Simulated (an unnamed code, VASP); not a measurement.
# HfO2: VASP beside the unnamed code, part 3 of 3

Wanted: the spread between two codes on one cell, functional and k mesh. The cell is taken from a series of runs on this material, whose earlier steps may have relaxed, scaled, displaced or heated it; both programs get it as it stands.

VASP 6.6.1 and the unnamed code.

So far: Starting point; the unnamed code: zone-centre phonons, PBEsol; VASP: zone-centre phonons, PBEsol.

**3. VASP: zone-centre phonons, PBEsol (continued)**

Level of this step: PBEsol; plane waves and PAW (O, Hf_pv) (VASP).

Numbers of over 12 decimals in the logs are rounded to 6 here.

From OUTCAR (step 3):

```text
ion  position               nearest neighbor table
   1  0.250  0.250  0.250-   3 2.17   3 2.17   3 2.17   3 2.17
   2  0.750  0.750  0.750-   3 2.17   3 2.17   3 2.17   3 2.17
   3  0.000  0.000  0.000-   2 2.17   2 2.17   2 2.17   1 2.17   2 2.17   1 2.17   1 2.17   1 2.17

  LATTYP: Found a body centered tetragonal cell.
 ALAT       =     3.5851373249
 C/A-ratio  =     1.3648497099

 Subroutine GETGRP returns: Found 16 space group operations
 (whereof 16 operations were pure point group operations)

The static configuration has the point symmetry D_4h.

 Found     59 irreducible k-points:

   k-points           NKPTS =     59   k-points in BZ     NKDIM =     59   number of bands    NBANDS=     17

   dimension x,y,z NGX =    28 NGY =   28 NGZ =   30
   dimension x,y,z NGXF=    56 NGYF=   56 NGZF=   60

   ENCUT  =  600.0 eV  44.10 Ry    6.64 a.u.   7.04  7.04  7.16*2*pi/ulx,y,z

   NELECT =      22.0000    total number of electrons

 k-points in reciprocal lattice and weights: Automatic mesh
   0.00000000  0.00000000  0.00000000       0.002
   0.12500000  0.00000000  0.00000000       0.016
   0.25000000  0.00000000  0.00000000       0.016
   0.37500000  0.00000000  0.00000000       0.016
   0.50000000  0.00000000  0.00000000       0.008
   0.12500000  0.12500000  0.00000000       0.004
   0.25000000  0.12500000  0.00000000       0.016
   0.37500000  0.12500000  0.00000000       0.016
   0.50000000  0.12500000  0.00000000       0.016
[...]
-0.37500000  0.12500000  0.50000000       0.008
  -0.25000000  0.25000000  0.50000000       0.004

 average (electrostatic) potential at core
       1 -69.3042       2 -69.3042       3 -36.6156

  Total       -0.8520826     -0.8520826      2.5552276      0.0000000      0.0000000      0.0000000
  in kB      -43.4130257    -43.4130257    130.1870976      0.0000000      0.0000000      0.0000000
  external PRESSURE =      14.4536821 kB  Pullay stress =       0.0000000 kB

  energy-cutoff  :      600.00
  volume of cell :       31.45
      direct lattice vectors                 reciprocal lattice vectors
     0.000000000  2.535074914  2.446586819    -0.197232830  0.197232830  0.204366343
     2.535074914  0.000000000  2.446586819     0.197232830 -0.197232830  0.204366343
     2.535074914  2.535074914  0.000000000     0.197232830  0.197232830 -0.204366343

 POSITION                                       TOTAL-FORCE (eV/Angst)
 -----------------------------------------------------------------------------------
      1.26754      1.26754      1.22329         0.000000      0.000000     -0.000000
      3.80261      3.80261      3.66988         0.000000      0.000000      0.000000
      0.00000      0.00000      0.00000         0.000000      0.000000      0.000000
 -----------------------------------------------------------------------------------
    total drift:                                0.000000      0.000000      0.000000

 MACROSCOPIC STATIC DIELECTRIC TENSOR (including local field effects in DFT)
 ------------------------------------------------------
           5.405025     0.000000     0.000000
           0.000000     5.405025     0.000000
           0.000000     0.000000     5.166794
 ------------------------------------------------------

 PIEZOELECTRIC TENSOR (including local field effects)  for field in x, y, z        (C/m^2)
          XX          YY          ZZ          XY          YZ          ZX
  --------------------------------------------------------------------------------
  x     0.00000     0.00000     0.00000     0.00000     0.00000     0.00000
  y     0.00000     0.00000     0.00000     0.00000     0.00000     0.00000
  z     0.00000     0.00000     0.00000     0.00000     0.00000     0.00000

 BORN EFFECTIVE CHARGES (including local field effects) (in |e|, cummulative output)
 ---------------------------------------------------------------------------------
 ion    1
    1    -2.80676     0.00000     0.00000
    2     0.00000    -2.80676     0.00000
    3     0.00000     0.00000    -2.68885
 ion    2
    1    -2.80676     0.00000     0.00000
    2     0.00000    -2.80676     0.00000
    3     0.00000     0.00000    -2.68885
 ion    3
    1     5.61353     0.00000     0.00000
    2     0.00000     5.61353     0.00000
    3     0.00000     0.00000     5.37770

 Eigenvectors and eigenvalues of the dynamical matrix
 ----------------------------------------------------

   1 f  =   19.067749 THz   119.806200 2PiTHz  636.031641 cm-1    78.857838 meV
             X         Y         Z           dx          dy          dz
      1.267537  1.267537  1.223293    -0.000000    0.000000   -0.707107
      3.802612  3.802612  3.669880     0.000000   -0.000000    0.707107
      0.000000  0.000000  0.000000    -0.000000    0.000000    0.000000

   2 f  =   17.163047 THz   107.838603 2PiTHz  572.497615 cm-1    70.980626 meV
             X         Y         Z           dx          dy          dz
      1.267537  1.267537  1.223293     0.707107   -0.000000   -0.000000
      3.802612  3.802612  3.669880    -0.707107    0.000000    0.000000
      0.000000  0.000000  0.000000     0.000000   -0.000000    0.000000

   3 f  =   17.163047 THz   107.838603 2PiTHz  572.497615 cm-1    70.980626 meV
             X         Y         Z           dx          dy          dz
      1.267537  1.267537  1.223293     0.000000    0.707107    0.000000
      3.802612  3.802612  3.669880    -0.000000   -0.707107   -0.000000
      0.000000  0.000000  0.000000    -0.000000   -0.000000    0.000000

   4 f  =    7.621143 THz    47.885054 2PiTHz  254.213969 cm-1    31.518501 meV
             X         Y         Z           dx          dy          dz
      1.267537  1.267537  1.223293     0.000000    0.000000   -0.651144
      3.802612  3.802612  3.669880     0.000000    0.000000   -0.651144
      0.000000  0.000000  0.000000     0.000000   -0.000000    0.389902

   5 f  =    7.487693 THz    47.046560 2PiTHz  249.762539 cm-1    30.966594 meV
             X         Y         Z           dx          dy          dz
      1.267537  1.267537  1.223293    -0.651123    0.000000   -0.000000
      3.802612  3.802612  3.669880    -0.651123   -0.000000    0.000000
      0.000000  0.000000  0.000000     0.389970    0.000000    0.000000

   6 f  =    7.487693 THz    47.046560 2PiTHz  249.762539 cm-1    30.966594 meV
             X         Y         Z           dx          dy          dz
      1.267537  1.267537  1.223293     0.000000    0.651123    0.000000
      3.802612  3.802612  3.669880     0.000000    0.651123    0.000000
      0.000000  0.000000  0.000000     0.000000   -0.389970   -0.000000

   7 f/i=    0.000026 THz     0.000162 2PiTHz    0.000858 cm-1     0.000106 meV
             X         Y         Z           dx          dy          dz
      1.267537  1.267537  1.223293    -0.000000    0.000000    0.275703
      3.802612  3.802612  3.669880    -0.000000    0.000000    0.275703
      0.000000  0.000000  0.000000    -0.000000    0.000000    0.920856

   8 f/i=    0.000529 THz     0.003321 2PiTHz    0.017633 cm-1     0.002186 meV
             X         Y         Z           dx          dy          dz
      1.267537  1.267537  1.223293     0.004019   -0.275721    0.000000
      3.802612  3.802612  3.669880     0.004019   -0.275721    0.000000
      0.000000  0.000000  0.000000     0.013420   -0.920730    0.000000

   9 f/i=    0.000529 THz     0.003321 2PiTHz    0.017633 cm-1     0.002186 meV
             X         Y         Z           dx          dy          dz
      1.267537  1.267537  1.223293    -0.275721   -0.004019    0.000000
      3.802612  3.802612  3.669880    -0.275721   -0.004019    0.000000
      0.000000  0.000000  0.000000    -0.920730   -0.013420    0.000000

 MACROSCOPIC STATIC DIELECTRIC TENSOR IONIC CONTRIBUTION
 ------------------------------------------------------
          29.123968    -0.000000     0.000000
           0.000000    29.123968     0.000000
          -0.000000     0.000000    25.805980
 ------------------------------------------------------

 ELASTIC MODULI CONTR FROM IONIC RELAXATION (kBar)
 Direction    XX          YY          ZZ          XY          YZ          ZX
 --------------------------------------------------------------------------------
 XX           0.0000      0.0000      0.0000      0.0000      0.0000      0.0000
 YY           0.0000      0.0000      0.0000      0.0000      0.0000      0.0000
 ZZ           0.0000      0.0000      0.0000      0.0000      0.0000      0.0000
 XY           0.0000      0.0000      0.0000   -338.1787     -0.0000      0.0000
 YZ           0.0000      0.0000      0.0000     -0.0000   -352.8532     -0.0000
 ZX           0.0000      0.0000      0.0000      0.0000     -0.0000   -339.2973
 --------------------------------------------------------------------------------

 PIEZOELECTRIC TENSOR IONIC CONTR  for field in x, y, z        (C/m^2)
          XX          YY          ZZ          XY          YZ          ZX
  --------------------------------------------------------------------------------
  x     0.00000     0.00000     0.00000    -0.00000     0.00000     0.00000
  y     0.00000     0.00000     0.00000    -0.00000    -0.00000     0.00000
  z     0.00000     0.00000     0.00000     0.00000     0.00000     0.00000
```

**4. Differences**

Known differences besides the potentials themselves: fixed occupations in the unnamed code, narrow Gaussian smearing in VASP; the data sets hold 38 valence electrons in the unnamed code (on its PAW soft_1 files) and 22 in VASP; the cutoff is 420 eV in the unnamed code and 600 eV in VASP; the unnamed code makes its cores anew for this functional, VASP keeps those of its PBE data sets. Total energies have different zeros and are not compared.

Both answers:

```tsv
quantity	unnamed code	VASP	difference
ε∞ xx	5.47	5.41	+1.16 %
ε∞ yy	5.47	5.41	+1.16 %
ε∞ zz	5.22	5.17	+1.12 %
Born charge of O1 (mean of the diagonal) (e)	-2.79	-2.77	-0.02
Born charge of Hf3 (mean of the diagonal) (e)	5.58	5.53	+0.04
optical mode 1 to 2 (cm⁻¹)	253.5	249.8	+1.48 %
optical mode 3 (cm⁻¹)	257.4	254.2	+1.23 %
optical mode 4 to 5 (cm⁻¹)	575.9	572.5	+0.60 %
optical mode 6 (cm⁻¹)	638.7	636.0	+0.43 %
```

Modes are paired by rising frequency, not by their patterns, so a pair may set unlike modes beside each other; they are those without the splitting of longitudinal modes.

**5. What came out**

| Item | Value |
| --- | --- |
| r.m.s. difference of the optical zone-centre modes, each program's sorted by frequency (zone-centre phonons, PBEsol) | 3.4 cm⁻¹ |
| difference in optical mode 1 to 2 (zone-centre phonons, PBEsol) | +1.5 % |

What this shows: The r.m.s. difference of the optical zone-centre modes, each program's sorted by frequency is 3.4 cm⁻¹ (zone-centre phonons, PBEsol). The data sets hold unlike numbers of valence electrons (38 in the unnamed code and 22 in VASP), so part of the differences may come from the potentials. Among the rows given in per cent, the largest difference of the zone-centre phonons, PBEsol pair is in optical mode 1 to 2, +1.5 %. How closely two codes agree says nothing of how well the functional describes the real material.

Run times and hardware (PBEsol, HfO2, 3 atoms, k-mesh 8×8×8), on shared hosts:

| program | run | cutoff | hardware | wall time |
| --- | --- | --- | --- | --- |
| VASP | DFPT phonons and dielectric response | 600 eV | 2 MPI ranks of Intel Xeon 6975P-C (Granite Rapids) | not given |
| unnamed code | DFPT phonons | 420 eV | 4 threads of Arm Neoverse V2 | 36 s |

[Lines on the potential files, build, host, timing and source positions are cut from VASP's logs without a mark.]

[Logs are printed without paths, hosts, clocks, repeated set-up lines and the standing remarks that a program may print on its own settings, such as how far it seeks lower states.]

[Hosts, paths, dates, database ids (printed as entryN), source tags and the programs' standing remarks are cut or masked in the printed files.]

[VASP runs that did not converge can be left out without a line of their own.]
